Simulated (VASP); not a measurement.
# RbBiO3 (Pm-3m) in VASP: further runs, part 2 of 2

VASP 6.6.1. Earlier steps stand in the parts before.

### 5 Single point, PBEsol

The input, INCAR:

```
SYSTEM = RbBiO3
ALGO = Normal
EDIFF = 1E-6
ENCUT = 600
GGA = PS
GGA_COMPAT = .FALSE.
ISIF = 2
ISMEAR = -1
LASPH = .TRUE.
LCHARG = .FALSE.
LREAL = .FALSE.
LWAVE = .FALSE.
NBANDS = 29
NELM = 120
PREC = Accurate
SIGMA = 0.05
```

The input, KPOINTS:

```
k-points
0
G
  4 4 4
  0 0 0
```

The input, POSCAR:

```
RbBiO3
1.0
    4.2598220000      0.0000000000      0.0000000000
    0.0000000000      4.2598220000      0.0000000000
    0.0000000000      0.0000000000      4.2598220000
Rb Bi O
1 1 3
Direct
    0.0000000000      0.0000000000      0.0000000000
    0.5000000000      0.5000000000      0.5000000000
    0.5000000000      0.5000000000      0.0000000000
    0.5000000000      0.0000000000      0.5000000000
    0.0000000000      0.5000000000      0.5000000000
```

Potentials or basis: VASP PAW PBE potentials, release 64 (Rb_sv, Bi_d, O).

On the command line:

```sh
> cat potpaw_PBE.64/Rb_sv/POTCAR potpaw_PBE.64/Bi_d/POTCAR potpaw_PBE.64/O/POTCAR > POTCAR
> mpirun -np 1 vasp_std > vasp.out
```

OUTCAR:

```text
SYSTEM = RbBiO3
   EDIFF = 1E-6
   ENCUT = 600
   GGA = PS
   ISIF = 2
   ISMEAR = -1
   LASPH = .TRUE.
   LREAL = .FALSE.
   NELM = 120
   PREC = Accurate

 ion  position               nearest neighbor table
   1  0.000  0.000  0.000-   3 3.01   4 3.01   5 3.01   4 3.01   5 3.01   3 3.01   5 3.01   5 3.01
                             3 3.01   4 3.01   4 3.01   3 3.01   2 3.69   2 3.69   2 3.69   2 3.69
   2  0.500  0.500  0.500-   3 2.13   4 2.13   5 2.13   3 2.13   4 2.13   5 2.13   1 3.69   1 3.69
                             1 3.69   1 3.69   1 3.69   1 3.69   1 3.69   1 3.69
   3  0.500  0.500  0.000-   2 2.13   2 2.13   1 3.01   1 3.01   1 3.01   1 3.01
   4  0.500  0.000  0.500-   2 2.13   2 2.13   1 3.01   1 3.01   1 3.01   1 3.01
   5  0.000  0.500  0.500-   2 2.13   2 2.13   1 3.01   1 3.01   1 3.01   1 3.01

  LATTYP: Found a simple cubic cell.
 ALAT       =     4.2598220000

  Lattice vectors:

 A1 = (   4.2598220000,   0.0000000000,   0.0000000000)
 A2 = (   0.0000000000,   4.2598220000,   0.0000000000)
 A3 = (   0.0000000000,   0.0000000000,   4.2598220000)

Analysis of symmetry for initial positions (statically):
=====================================================================
 Subroutine PRICEL returns:
 Original cell was already a primitive cell.

 Routine SETGRP: Setting up the symmetry group for a
 simple cubic supercell.

 Subroutine GETGRP returns: Found 48 space group operations
 (whereof 48 operations were pure point group operations)
 out of a pool of 48 trial point group operations.

The static configuration has the point symmetry O_h .

Analysis of symmetry for dynamics (positions and initial velocities):
=====================================================================
 Subroutine PRICEL returns:
 Original cell was already a primitive cell.

 Routine SETGRP: Setting up the symmetry group for a
 simple cubic supercell.

 Subroutine GETGRP returns: Found 48 space group operations
 (whereof 48 operations were pure point group operations)
 out of a pool of 48 trial point group operations.

The dynamic configuration has the point symmetry O_h .

 Subroutine INISYM returns: Found 48 space group operations
 (whereof 48 operations are pure point group operations),
 and found     1 'primitive' translations

----------------------------------------------------------------------------------------

                                     Primitive cell

  volume of cell :      77.2991

  direct lattice vectors                    reciprocal lattice vectors
     4.259822000  0.000000000  0.000000000     0.234751593  0.000000000  0.000000000
     0.000000000  4.259822000  0.000000000     0.000000000  0.234751593  0.000000000
     0.000000000  0.000000000  4.259822000     0.000000000  0.000000000  0.234751593

  length of vectors
     4.259822000  4.259822000  4.259822000     0.234751593  0.234751593  0.234751593

  position of ions in fractional coordinates (direct lattice)
     0.000000000  0.000000000  0.000000000
     0.500000000  0.500000000  0.500000000
     0.500000000  0.500000000  0.000000000
     0.500000000  0.000000000  0.500000000
     0.000000000  0.500000000  0.500000000

  ion indices of the primitive-cell ions
   primitive index   ion index
                 1           1
                 2           2
[... 32 lines left out ...]
  0.000000  0.000000  0.000000      1.000000
  0.250000  0.000000  0.000000      6.000000
  0.500000  0.000000  0.000000      3.000000
  0.250000  0.250000  0.000000     12.000000
  0.500000  0.250000  0.000000     12.000000
  0.500000  0.500000  0.000000      3.000000
  0.250000  0.250000  0.250000      8.000000
  0.500000  0.250000  0.250000     12.000000
  0.500000  0.500000  0.250000      6.000000
  0.500000  0.500000  0.500000      1.000000
   k-points           NKPTS =     10   k-points in BZ     NKDIM =     10   number of bands    NBANDS=     29
   number of dos      NEDOS =    301   number of ions     NIONS =      5
   total plane-waves  NPLWV =  46656
   dimension x,y,z NGX =    36 NGY =   36 NGZ =   36
   dimension x,y,z NGXF=    72 NGYF=   72 NGZF=   72
   ions per type =               1   1   3
   NGX,Y,Z   is equivalent  to a cutoff of  14.05, 14.05, 14.05 a.u.
   NGXF,Y,Z  is equivalent  to a cutoff of  28.10, 28.10, 28.10 a.u.
 SYSTEM =  RbBiO3
   PREC   = accura    normal or accurate (medium, high low for compatibility)
   ISTART =      0    job   : 0-new  1-cont  2-samecut
   ICHARG =      2    charge: 1-file 2-atom 10-const
   ISPIN  =      1    spin polarized calculation?
   LNONCOLLINEAR =      F non collinear calculations
   LSORBIT =      F    spin-orbit coupling
   LASPH  =      T    aspherical Exc in radial PAW
   ENCUT  =  600.0 eV  44.10 Ry    6.64 a.u.   8.51  8.51  8.51*2*pi/ulx,y,z
   NELM   =    120;   NELMIN=  2; NELMDL= -5     # of ELM steps
   EDIFF  = 0.1E-05   stopping-criterion for ELM
   LREAL  =      F    real-space projection
   EDIFFG = 0.1E-04   stopping-criterion for IOM
   NSW    =      0    number of steps for IOM
   IBRION =     -1    ionic relax: 0-MD 1-quasi-New 2-CG
   NFREE  =      0    steps in history (QN), initial steepest desc. (CG)
   ISIF   =      2    stress and relaxation
   ISYM   =      2    0-nonsym 1-usesym 2-fastsym
   POTIM  = 0.5000    time-step for ionic-motion
   TEBEG  =    0.0;   TEEND  =   0.0 temperature during run
   PSTRESS=    0.0 pullay stress
   NELECT =      42.0000    total number of electrons
   NUPDOWN=      -1.0000    fix difference up-down
   EMIN   =  10.00;   EMAX   =-10.00  energy-range for DOS
   EFERMI =   0.00;   METHOD = LEGACY
   ISMEAR =    -1;   SIGMA  =   0.05  broadening in eV -4-tet -1-fermi 0-gaus
   EFERMI_NEDOS =   21; number of points for ismear=-14 and -15
   IALGO  =     38    algorithm
   IMIX   =      4    mixing-type and parameters
     AMIX     =   0.40;   BMIX     =  1.00
     AMIX_MAG =   1.60;   BMIX_MAG =  1.00
  volume/ion in A,a.u.               =      15.46       104.33
  Fermi-wavevector in a.u.,A,eV,Ry     =   1.335877  2.524442 24.280513  1.784567
  Thomas-Fermi vector in A             =   2.464547
   LORBIT       =      0    0 simple, 1 ext, 2 COOP (PROOUT), +10 PAW based schemes
   GGA     = PS    functional components
   LHFCALC =     F    Hartree Fock is set to
   AEXX    =    0.0000 exact exchange contribution
   IVDW    =     0    specifies the selected vdW correction
   LEPSILON=     F    determine dielectric tensor
   LRPA    =     F    only Hartree local field effects (RPA)
 non-spin polarized calculation
  energy-cutoff  :      600.00
  volume of cell :       77.30
 maximum number of plane-waves:      2612
 NGX is ok and might be reduce to    36
   NGX = 17   NGY = 17   NGZ = 17

 number of electron      42.0000027 magnetization

 Free energy of the ion-electron system (eV)
  ---------------------------------------------------
  ext. energy  EPLUGINS =         0.00000000
  ---------------------------------------------------
  free energy    TOTEN  =       -26.45788709 eV

  energy without entropy =      -26.44345604  energy(sigma->0) =      -26.45067157

 E-fermi :   2.6330     XC(G=0): -10.5639

 val. band max:        2.6316974113   @ k =   0.5000   0.5000   0.0000
 cond. band min:       2.6466396171   @ k =   0.5000   0.5000   0.2500
 fundamental gap:      0.0149422058
 Fermi energy:         2.6330057397

 k-point     1 :       0.0000    0.0000    0.0000
  band No.  band energies     occupation
      1     -21.0013      2.00000
      2     -19.7103      2.00000
      3     -19.7103      2.00000
      4     -19.1072      2.00000
      5     -19.1072      2.00000
      6     -19.1072      2.00000
[... 309 lines left out ...]
     28      14.0294      0.00000
     29      14.0294      0.00000

------------------------ aborting loop because EDIFF is reached ----------------------------------------

  FORCE on cell =-STRESS in cart. coord.  units (eV):
  Direction    XX          YY          ZZ          XY          YZ          ZX
  --------------------------------------------------------------------------------------
  -------------------------------------------------------------------------------------
  Total       -0.1143480     -0.1143480     -0.1143480      0.0000000      0.0000000     -0.0000000
  in kB       -2.3700893     -2.3700893     -2.3700893      0.0000000      0.0000000     -0.0000000
  external PRESSURE =      -2.3700893 kB  Pullay stress =       0.0000000 kB

 VOLUME and BASIS-vectors are now :
 -----------------------------------------------------------------------------
  energy-cutoff  :      600.00
  volume of cell :       77.30
      direct lattice vectors                 reciprocal lattice vectors
     4.259822000  0.000000000  0.000000000     0.234751593  0.000000000  0.000000000
     0.000000000  4.259822000  0.000000000     0.000000000  0.234751593  0.000000000
     0.000000000  0.000000000  4.259822000     0.000000000  0.000000000  0.234751593

 POSITION                                       TOTAL-FORCE (eV/Angst)
 -----------------------------------------------------------------------------------
      0.00000      0.00000      0.00000         0.000000      0.000000      0.000000
      2.12991      2.12991      2.12991         0.000000      0.000000      0.000000
      2.12991      2.12991      0.00000         0.000000      0.000000      0.000000
      2.12991      0.00000      2.12991         0.000000      0.000000      0.000000
      0.00000      2.12991      2.12991         0.000000      0.000000      0.000000
 -----------------------------------------------------------------------------------
    total drift:                                0.000000      0.000000      0.000000

  FREE ENERGIE OF THE ION-ELECTRON SYSTEM (eV)
  ---------------------------------------------------
  free  energy   TOTEN  =       -26.4578870870 eV

  energy  without entropy=      -26.4434560446  energy(sigma->0) =      -26.45067157
```

Run time: 28 s. Hardware: 1 thread of AMD EPYC 7R43 (Zen 3), shared host; peak memory 0.17 GiB.

What came out:

```yaml
Free_energy: -26.4579 eV
Pressure: -0.2 GPa
Band_gap_on_the_k_mesh: zero (bands 21 and 22 overlap by 0.72 eV)
```

Caveat: the k points lie up to 0.37 Å⁻¹ apart, too coarse for converged energies and pressures of a metal; the PAW data sets were made with another functional, which shifts forces and pressure a little; spin-orbit coupling is left out, which moves the levels of the heavy elements.

### 6 Single point, PBEsol

The input, INCAR:

```
PREC     = Accurate       # precision mode
ENCUT    = 600            # plane-wave cutoff, eV
EDIFF    = 1E-6           # SCF threshold, eV
ISMEAR   = -1             # smearing method
SIGMA    = 0.05           # smearing width, eV
LREAL    = False          # projectors in reciprocal space
LASPH    = True           # aspherical terms in the spheres
NELM     = 120            # most SCF steps
ALGO     = Normal         # electronic algorithm
ISIF     = 2              # what is computed and relaxed
LWAVE    = False          # write WAVECAR
LCHARG   = True           # write CHGCAR
GGA      = PS             # functional
LELF     = True           # ELF
LVHAR    = True         
NBANDS   = 29             # bands
GGA_COMPAT= False
```

The input, KPOINTS:

```
Automatic mesh
0
Gamma
  5 5 5
```

POSCAR is that of step 5.

Potentials or basis: VASP PAW PBE potentials, release 64 (Rb_sv, Bi_d, O).

On the command line:

```sh
> cat potpaw_PBE.64/Rb_sv/POTCAR potpaw_PBE.64/Bi_d/POTCAR potpaw_PBE.64/O/POTCAR > POTCAR
> mpirun -np 1 vasp_std > vasp.out
```

OUTCAR:

```text
PREC = Accurate
   ENCUT = 600
   EDIFF = 1E-6
   ISMEAR = -1
   LREAL = False
   LASPH = True
   NELM = 120
   ISIF = 2
   GGA = PS

 ion  position               nearest neighbor table
   1  0.000  0.000  0.000-   3 3.01   4 3.01   5 3.01   4 3.01   5 3.01   3 3.01   5 3.01   5 3.01
                             3 3.01   4 3.01   4 3.01   3 3.01   2 3.69   2 3.69   2 3.69   2 3.69
   2  0.500  0.500  0.500-   3 2.13   4 2.13   5 2.13   3 2.13   4 2.13   5 2.13   1 3.69   1 3.69
                             1 3.69   1 3.69   1 3.69   1 3.69   1 3.69   1 3.69
   3  0.500  0.500  0.000-   2 2.13   2 2.13   1 3.01   1 3.01   1 3.01   1 3.01
   4  0.500  0.000  0.500-   2 2.13   2 2.13   1 3.01   1 3.01   1 3.01   1 3.01
[... 509 lines left out ...]
  Total        0.1710118      0.1710118      0.1710118     -0.0000000      0.0000000     -0.0000000
  in kB        3.5445591      3.5445591      3.5445591     -0.0000000      0.0000000     -0.0000000
  external PRESSURE =       3.5445591 kB  Pullay stress =       0.0000000 kB

 VOLUME and BASIS-vectors are now :
 -----------------------------------------------------------------------------
  energy-cutoff  :      600.00
  volume of cell :       77.30
      direct lattice vectors                 reciprocal lattice vectors
     4.259822000  0.000000000  0.000000000     0.234751593  0.000000000  0.000000000
     0.000000000  4.259822000  0.000000000     0.000000000  0.234751593  0.000000000
     0.000000000  0.000000000  4.259822000     0.000000000  0.000000000  0.234751593

 POSITION                                       TOTAL-FORCE (eV/Angst)
 -----------------------------------------------------------------------------------
      0.00000      0.00000      0.00000         0.000000      0.000000      0.000000
      2.12991      2.12991      2.12991         0.000000      0.000000      0.000000
      2.12991      2.12991      0.00000         0.000000      0.000000      0.000000
      2.12991      0.00000      2.12991         0.000000      0.000000      0.000000
      0.00000      2.12991      2.12991         0.000000      0.000000      0.000000
 -----------------------------------------------------------------------------------
    total drift:                                0.000000      0.000000      0.000000

  FREE ENERGIE OF THE ION-ELECTRON SYSTEM (eV)
  ---------------------------------------------------
  free  energy   TOTEN  =       -26.4764342366 eV

  energy  without entropy=      -26.4446748791  energy(sigma->0) =      -26.46055456
```

OSZICAR:

```text
N       E                     dE             d eps       ncg     rms          rms(c)
DAV:   1     0.473034768580E+03    0.47303E+03   -0.23760E+04   580   0.181E+03
DAV:   2     0.198257769081E+02   -0.45321E+03   -0.43290E+03   649   0.462E+02
DAV:   3    -0.286528865562E+02   -0.48479E+02   -0.47641E+02   675   0.153E+02
DAV:   4    -0.305726762866E+02   -0.19198E+01   -0.19067E+01   806   0.300E+01
DAV:   5    -0.306444041895E+02   -0.71728E-01   -0.71669E-01   794   0.489E+00    0.120E+01
DAV:   6    -0.265295913660E+02    0.41148E+01   -0.13964E+01   805   0.486E+01    0.556E+00
DAV:   7    -0.265232724110E+02    0.63190E-02   -0.13996E+00   670   0.687E+00    0.301E+00
DAV:   8    -0.264875990779E+02    0.35673E-01   -0.27244E-01   716   0.374E+00    0.726E-01
DAV:   9    -0.264760841491E+02    0.11515E-01   -0.41664E-02   886   0.165E+00    0.204E-01
DAV:  10    -0.264763923641E+02   -0.30821E-03   -0.36582E-03   776   0.525E-01    0.393E-02
DAV:  11    -0.264764316027E+02   -0.39239E-04   -0.17609E-04   884   0.115E-01    0.171E-02
DAV:  12    -0.264764337379E+02   -0.21351E-05   -0.18627E-05   801   0.336E-02    0.485E-03
DAV:  13    -0.264764342366E+02   -0.49874E-06   -0.11834E-06   537   0.100E-02
   1 F= -.26476434E+02 E0= -.26460555E+02  d E =-.317594E-01
```

stdout:

```text
POSCAR found type information on POSCAR RbBiO
 POSCAR found :  3 types and       5 ions
 scaLAPACK will be used
 -----------------------------------------------------------------------------
|                                                                             |
|                                                                             |
|     You enforced a specific xc type in the INCAR file but a different       |
|     I HOPE YOU KNOW WHAT YOU ARE DOING!                                     |
|                                                                             |
 -----------------------------------------------------------------------------

 LDA part: xc-table for (Slater+PW92), standard interpolation
 POSCAR, INCAR and KPOINTS ok, starting setup
 FFT: planning ... GRIDC
 FFT: planning ... GRID_SOFT
 FFT: planning ... GRID
 WAVECAR not read
 entering main loop
```

Wall time 29 s (1 thread of AMD EPYC 7R43 (Zen 3), shared host); peak memory 0.17 GiB.

Results:

```yaml
Free_energy: -26.4764 eV
Pressure: 0.4 GPa
Band_gap_on_the_k_mesh: zero (bands 21 and 22 overlap by 0.63 eV)
```

Levels at points of the mesh, in eV from the Fermi level:
| k point | band 18 | band 19 | band 20 | band 21 | band 22 | band 23 | band 24 | band 25 |
| --- | --- | --- | --- | --- | --- | --- | --- | --- |
| (0.00, 0.00, 0.00) | -0.77 | -0.77 | -0.62 | -0.62 | -0.62 | 7.09 | 7.72 | 7.72 |

Caveat: the PAW data sets were made with another functional, which shifts forces and pressure a little; spin-orbit coupling is left out, which moves the levels of the heavy elements.

### 7 The runs side by side

| k mesh | gap on the mesh (eV) | pressure (GPa) |
| --- | --- | --- |
| 2 × 2 × 2 | none | -1.3 |
| 3 × 3 × 3 | none | -2.0 |
| 4 × 4 × 4 | none | -0.2 |
| 5 × 5 × 5 | none | 0.4 |

Alike in all rows: task single point; level PBEsol; potentials or basis VASP PAW PBE potentials, release 64 (Rb_sv, Bi_d, O); no spin polarisation; cell as given; cutoff (eV) 600; smearing fermi-dirac 0.05 eV.

Caveats: some runs use coarse meshes; the PAW data sets were made with another functional, which shifts forces and pressure a little; spin-orbit coupling is left out, which moves the levels of the heavy elements.

Total energies depend on the potentials used, so only differences within one code and one set of settings carry meaning.
